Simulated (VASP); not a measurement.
# YSe (Fm-3m) in VASP: notebook

One crystal, YSe, is run at these levels: r2SCAN; tasks: single point, relaxation of cell and atoms.

Everything below comes from runs of VASP 6.6.1. Logs are shortened: lines on timing, memory, paths and dates and some standing lists are left out, and cuts for length are marked.

**1. The crystal as given**

It takes space group Fm-3m (No. 225, cubic). Conventional cell: a = 5.759 Å, b = 5.759 Å, c = 5.759 Å, α = 90.00°, β = 90.00°, γ = 90.00°. Y (site symmetry m-3m) is surrounded by 6 Se at 2.88 Å. Se (site symmetry m-3m) is surrounded by 6 Y at 2.88 Å.

**2. Single point, r2SCAN**

The input, POSCAR:

```
YSe
1.0
    0.0000000000      2.8795613430      2.8795613430
    2.8795613430      0.0000000000      2.8795613430
    2.8795613430      2.8795613430      0.0000000000
Y Se
1 1
Direct
    0.5000000000      0.5000000000      0.5000000000
    0.0000000000      0.0000000000      0.0000000000
```

The input, INCAR.step1:

```
SYSTEM = YSe
PREC = Accurate
ENCUT = 520
ISMEAR = 0
SIGMA = 0.1
LREAL = .False.
LASPH = .True.
NELM = 100
NBANDS = 16
GGA = PE
ALGO = Normal
EDIFF = 1E-4
LWAVE = .True.
LCHARG = .False.
```

The input, INCAR.step2:

```
SYSTEM = YSe
PREC = Accurate
ENCUT = 520
EDIFF = 1E-7
ISMEAR = 0
SIGMA = 0.1
LREAL = .False.
LASPH = .True.
NELM = 100
ALGO = Normal
ISIF = 2
LWAVE = .False.
LCHARG = .True.
METAGGA = R2SCAN
LMIXTAU = .True.
LELF = .True.
LVHAR = .True.
NBANDS = 16
ISTART = 1
```

The input, KPOINTS:

```
Automatic mesh
0
Gamma
  12 12 12
  0 0 0
```

Potentials or basis: VASP PAW PBE potentials, release 64 (Y_sv, Se).

Command:

```
$ cat potpaw_PBE.64/Y_sv/POTCAR potpaw_PBE.64/Se/POTCAR > POTCAR
$ cp INCAR.step1 INCAR
$ mpirun -np 1 vasp_std > vasp.out
$ cp INCAR.step2 INCAR
$ mpirun -np 1 vasp_std > vasp.out
```

OUTCAR:

```text
SYSTEM = YSe
   PREC = Accurate
   ENCUT = 520
   EDIFF = 1E-7
   ISMEAR = 0
   LREAL = .False.
   LASPH = .True.
   NELM = 100
   ISIF = 2
   METAGGA = R2SCAN
   ISTART = 1

 ion  position               nearest neighbor table
   1  0.500  0.500  0.500-   2 2.88   2 2.88   2 2.88   2 2.88   2 2.88   2 2.88
   2  0.000  0.000  0.000-   1 2.88   1 2.88   1 2.88   1 2.88   1 2.88   1 2.88

  LATTYP: Found a face centered cubic cell.
 ALAT       =     5.7591226860

  Lattice vectors:

 A1 = (   0.0000000000,   2.8795613430,   2.8795613430)
 A2 = (   2.8795613430,   0.0000000000,   2.8795613430)
 A3 = (   2.8795613430,   2.8795613430,   0.0000000000)

Analysis of symmetry for initial positions (statically):
=====================================================================
 Subroutine PRICEL returns:
 Original cell was already a primitive cell.

 Routine SETGRP: Setting up the symmetry group for a
 face centered cubic supercell.

 Subroutine GETGRP returns: Found 48 space group operations
 (whereof 48 operations were pure point group operations)
 out of a pool of 48 trial point group operations.

The static configuration has the point symmetry O_h .

Analysis of symmetry for dynamics (positions and initial velocities):
=====================================================================
 Subroutine PRICEL returns:
 Original cell was already a primitive cell.

 Routine SETGRP: Setting up the symmetry group for a
 face centered cubic supercell.

 Subroutine GETGRP returns: Found 48 space group operations
 (whereof 48 operations were pure point group operations)
 out of a pool of 48 trial point group operations.

The dynamic configuration has the point symmetry O_h .

 Subroutine INISYM returns: Found 48 space group operations
 (whereof 48 operations are pure point group operations),
 and found     1 'primitive' translations

----------------------------------------------------------------------------------------

                                     Primitive cell

  volume of cell :      47.7539

  direct lattice vectors                    reciprocal lattice vectors
     0.000000000  2.879561343  2.879561343    -0.173637558  0.173637558  0.173637558
     2.879561343  0.000000000  2.879561343     0.173637558 -0.173637558  0.173637558
     2.879561343  2.879561343  0.000000000     0.173637558  0.173637558 -0.173637558

  length of vectors
     4.072314705  4.072314705  4.072314705     0.300749073  0.300749073  0.300749073

[... 74 lines left out ...]
   ISPIN  =      1    spin polarized calculation?
   LNONCOLLINEAR =      F non collinear calculations
   LSORBIT =      F    spin-orbit coupling
   LASPH  =      T    aspherical Exc in radial PAW
   ENCUT  =  520.0 eV  38.22 Ry    6.18 a.u.   7.57  7.57  7.57*2*pi/ulx,y,z
   NELM   =    100;   NELMIN=  2; NELMDL=  0     # of ELM steps
   EDIFF  = 0.1E-06   stopping-criterion for ELM
   LREAL  =      F    real-space projection
   EDIFFG = 0.1E-05   stopping-criterion for IOM
   NSW    =      0    number of steps for IOM
   IBRION =     -1    ionic relax: 0-MD 1-quasi-New 2-CG
   NFREE  =      0    steps in history (QN), initial steepest desc. (CG)
   ISIF   =      2    stress and relaxation
   ISYM   =      2    0-nonsym 1-usesym 2-fastsym
   POTIM  = 0.5000    time-step for ionic-motion
   TEBEG  =    0.0;   TEEND  =   0.0 temperature during run
   PSTRESS=    0.0 pullay stress
   NELECT =      17.0000    total number of electrons
   NUPDOWN=      -1.0000    fix difference up-down
   EMIN   =  10.00;   EMAX   =-10.00  energy-range for DOS
   EFERMI =   0.00;   METHOD = LEGACY
   ISMEAR =     0;   SIGMA  =   0.10  broadening in eV -4-tet -1-fermi 0-gaus
   EFERMI_NEDOS =   21; number of points for ismear=-14 and -15
   IALGO  =     38    algorithm
   IMIX   =      4    mixing-type and parameters
     AMIX     =   0.40;   BMIX     =  1.00
     AMIX_MAG =   1.60;   BMIX_MAG =  1.00
  volume/ion in A,a.u.               =      23.88       161.13
  Fermi-wavevector in a.u.,A,eV,Ry     =   1.160259  2.192571 18.316164  1.346200
  Thomas-Fermi vector in A             =   2.296843
   LORBIT       =      0    0 simple, 1 ext, 2 COOP (PROOUT), +10 PAW based schemes
   METAGGA = R2SCAN    functional components
   LHFCALC =     F    Hartree Fock is set to
   AEXX    =    0.0000 exact exchange contribution
   IVDW    =     0    specifies the selected vdW correction
   LEPSILON=     F    determine dielectric tensor
   LRPA    =     F    only Hartree local field effects (RPA)
 non-spin polarized calculation
 Gauss-broadening in eV      SIGMA  =   0.10
  energy-cutoff  :      520.00
  volume of cell :       47.75
 maximum number of plane-waves:      1304
   NGX = 15   NGY = 15   NGZ = 15

 number of electron      17.0000000 magnetization

 Free energy of the ion-electron system (eV)
  ---------------------------------------------------
  ext. energy  EPLUGINS =         0.00000000
  ---------------------------------------------------
  free energy    TOTEN  =       -38.63483120 eV

  energy without entropy =      -38.63212074  energy(sigma->0) =      -38.63347597

 E-fermi :   6.1937     XC(G=0): -10.6418

 val. band max:        6.1547677407   @ k =  -0.0833   0.0833   0.0000
 cond. band min:       6.1988202106   @ k =   0.1667   0.0000   0.0000
 fundamental gap:      0.0440524699
 Fermi energy:         6.1937373279

 k-point     1 :       0.0000    0.0000    0.0000
  band No.  band energies     occupation
      1     -39.2854      2.00000
      2     -18.5918      2.00000
      3     -18.5918      2.00000
      4     -18.5918      2.00000
      5      -9.8348      2.00000
      6       2.6507      2.00000
[... 433 lines left out ...]
      3     -18.6503      2.00000
      4     -18.6166      2.00000
      5      -8.8648      2.00000
      6      -0.7459      2.00000
[... 8 lines left out ...]
     15      13.0000      0.00000
     16      13.4701      0.00000

 [... further k-points ...]
[... 5 lines left out ...]
  --------------------------------------------------------------------------------------
  -------------------------------------------------------------------------------------
  Total       -0.0091437     -0.0091437     -0.0091437     -0.0000000      0.0000000      0.0000000
  in kB       -0.3067769     -0.3067769     -0.3067769     -0.0000000      0.0000000      0.0000000
  external PRESSURE =      -0.3067769 kB  Pullay stress =       0.0000000 kB

 VOLUME and BASIS-vectors are now :
 -----------------------------------------------------------------------------
  energy-cutoff  :      520.00
  volume of cell :       47.75
      direct lattice vectors                 reciprocal lattice vectors
     0.000000000  2.879561343  2.879561343    -0.173637558  0.173637558  0.173637558
     2.879561343  0.000000000  2.879561343     0.173637558 -0.173637558  0.173637558
     2.879561343  2.879561343  0.000000000     0.173637558  0.173637558 -0.173637558

 POSITION                                       TOTAL-FORCE (eV/Angst)
 -----------------------------------------------------------------------------------
      2.87956      2.87956      2.87956        -0.000000      0.000000     -0.000000
      0.00000      0.00000      0.00000         0.000000     -0.000000      0.000000
 -----------------------------------------------------------------------------------
    total drift:                                0.000000     -0.000000      0.000000

  FREE ENERGIE OF THE ION-ELECTRON SYSTEM (eV)
  ---------------------------------------------------
  free  energy   TOTEN  =       -38.6348311978 eV

  energy  without entropy=      -38.6321207450  energy(sigma->0) =      -38.63347597
```

OSZICAR.step1:

```text
N       E                     dE             d eps       ncg     rms          rms(c)
DAV:   1     0.585537800633E+02    0.58554E+02   -0.78406E+03  2304   0.961E+02
DAV:   2    -0.102833991034E+02   -0.68837E+02   -0.65117E+02  3144   0.212E+02
DAV:   3    -0.140673159654E+02   -0.37839E+01   -0.37589E+01  3616   0.353E+01
DAV:   4    -0.141388550751E+02   -0.71539E-01   -0.71512E-01  2776   0.451E+00
DAV:   5    -0.141402248431E+02   -0.13698E-02   -0.13698E-02  3248   0.466E-01    0.232E+01
DAV:   6    -0.135605388853E+02    0.57969E+00   -0.72442E-01  2680   0.515E+00    0.169E+01
DAV:   7    -0.135105403225E+02    0.49999E-01   -0.42530E-01  3288   0.391E+00    0.461E+00
DAV:   8    -0.134957302087E+02    0.14810E-01   -0.87490E-02  2568   0.186E+00    0.274E-01
DAV:   9    -0.134950448250E+02    0.68538E-03   -0.60149E-03  2696   0.526E-01    0.136E-01
DAV:  10    -0.134949763201E+02    0.68505E-04   -0.37056E-04  2904   0.155E-01
   1 F= -.13494976E+02 E0= -.13493502E+02  d E =-.294780E-02
```

Run time: 5.4 min. Hardware: 1 thread of Intel Xeon Platinum 8259CL at 2.50GHz (Skylake/Cascade Lake), shared host; peak memory 0.22 GiB.

What came out:

```
Free energy            : -38.6348 eV
Pressure               : 0.0 GPa
Band gap on the k mesh : none (metal or under the smearing width)
```

Caveat: the PAW data sets were made with another functional, which shifts forces and pressure a little.

[end of part 1 of 2]
